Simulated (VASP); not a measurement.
# Pd3F: single point with PBE

Slab: Pd3F, a slab with vacuum.

```
CELL_PARAMETERS angstrom
2.78759 0.00000 0.00000
0.00000 2.78759 0.00000
0.00000 0.00000 19.38733
ATOMIC_POSITIONS crystal
Pd 0.50000 0.50000 0.20632
Pd 0.00000 0.00000 0.30657
Pd 0.50000 0.50000 0.40683
F 0.83333 0.83333 0.48267
```

The cell isn't the ideal one: F over (2/6, 2/6) of the surface cell, its height relaxed.

```json
{"Program": "VASP 6.6.1", "Task": "single point", "Functional": "PBE", "Potentials or basis": "VASP PAW PBE potentials, release 64 (Pd, F)", "Cutoff": "520 eV", "k mesh": "10 × 10 × 1", "Occupations": "gaussian, width 0.1 eV", "Spin": "no spin polarisation"}
```

| Quantity | Value |
| --- | --- |
| Largest force | 0.609 eV/Å |
| Band gap on the k mesh | none (metal or under the smearing width) |

Forces on the atoms (eV/Å):
```
Pd   0.017  0.017  0.058
Pd   0.170  0.170  0.026
Pd  -0.420 -0.420 -0.134
F    0.233  0.233  0.051
```

Levels at points of the mesh, in eV from the Fermi level:
| k point | band 17 | band 18 | band 19 | band 20 | band 21 | band 22 |
| --- | --- | --- | --- | --- | --- | --- |
| (0.00, 0.00, 0.00) | -0.64 | -0.38 | -0.05 | -0.05 | 0.21 | 1.81 |
| (0.50, 0.00, 0.00) | -0.26 | -0.18 | 0.08 | 2.06 | 2.11 | 3.84 |
| (0.50, 0.50, 0.00) | 0.22 | 0.23 | 0.58 | 5.13 | 5.16 | 8.34 |

It took 2.4 min on 1 thread of Intel(R) Xeon(R) 6975P-C (Granite Rapids), on a shared host, peak memory 0.33 GiB.

Caveat: an odd number of electrons without spin polarisation forces a metal; a magnetic or distorted state may lie lower.
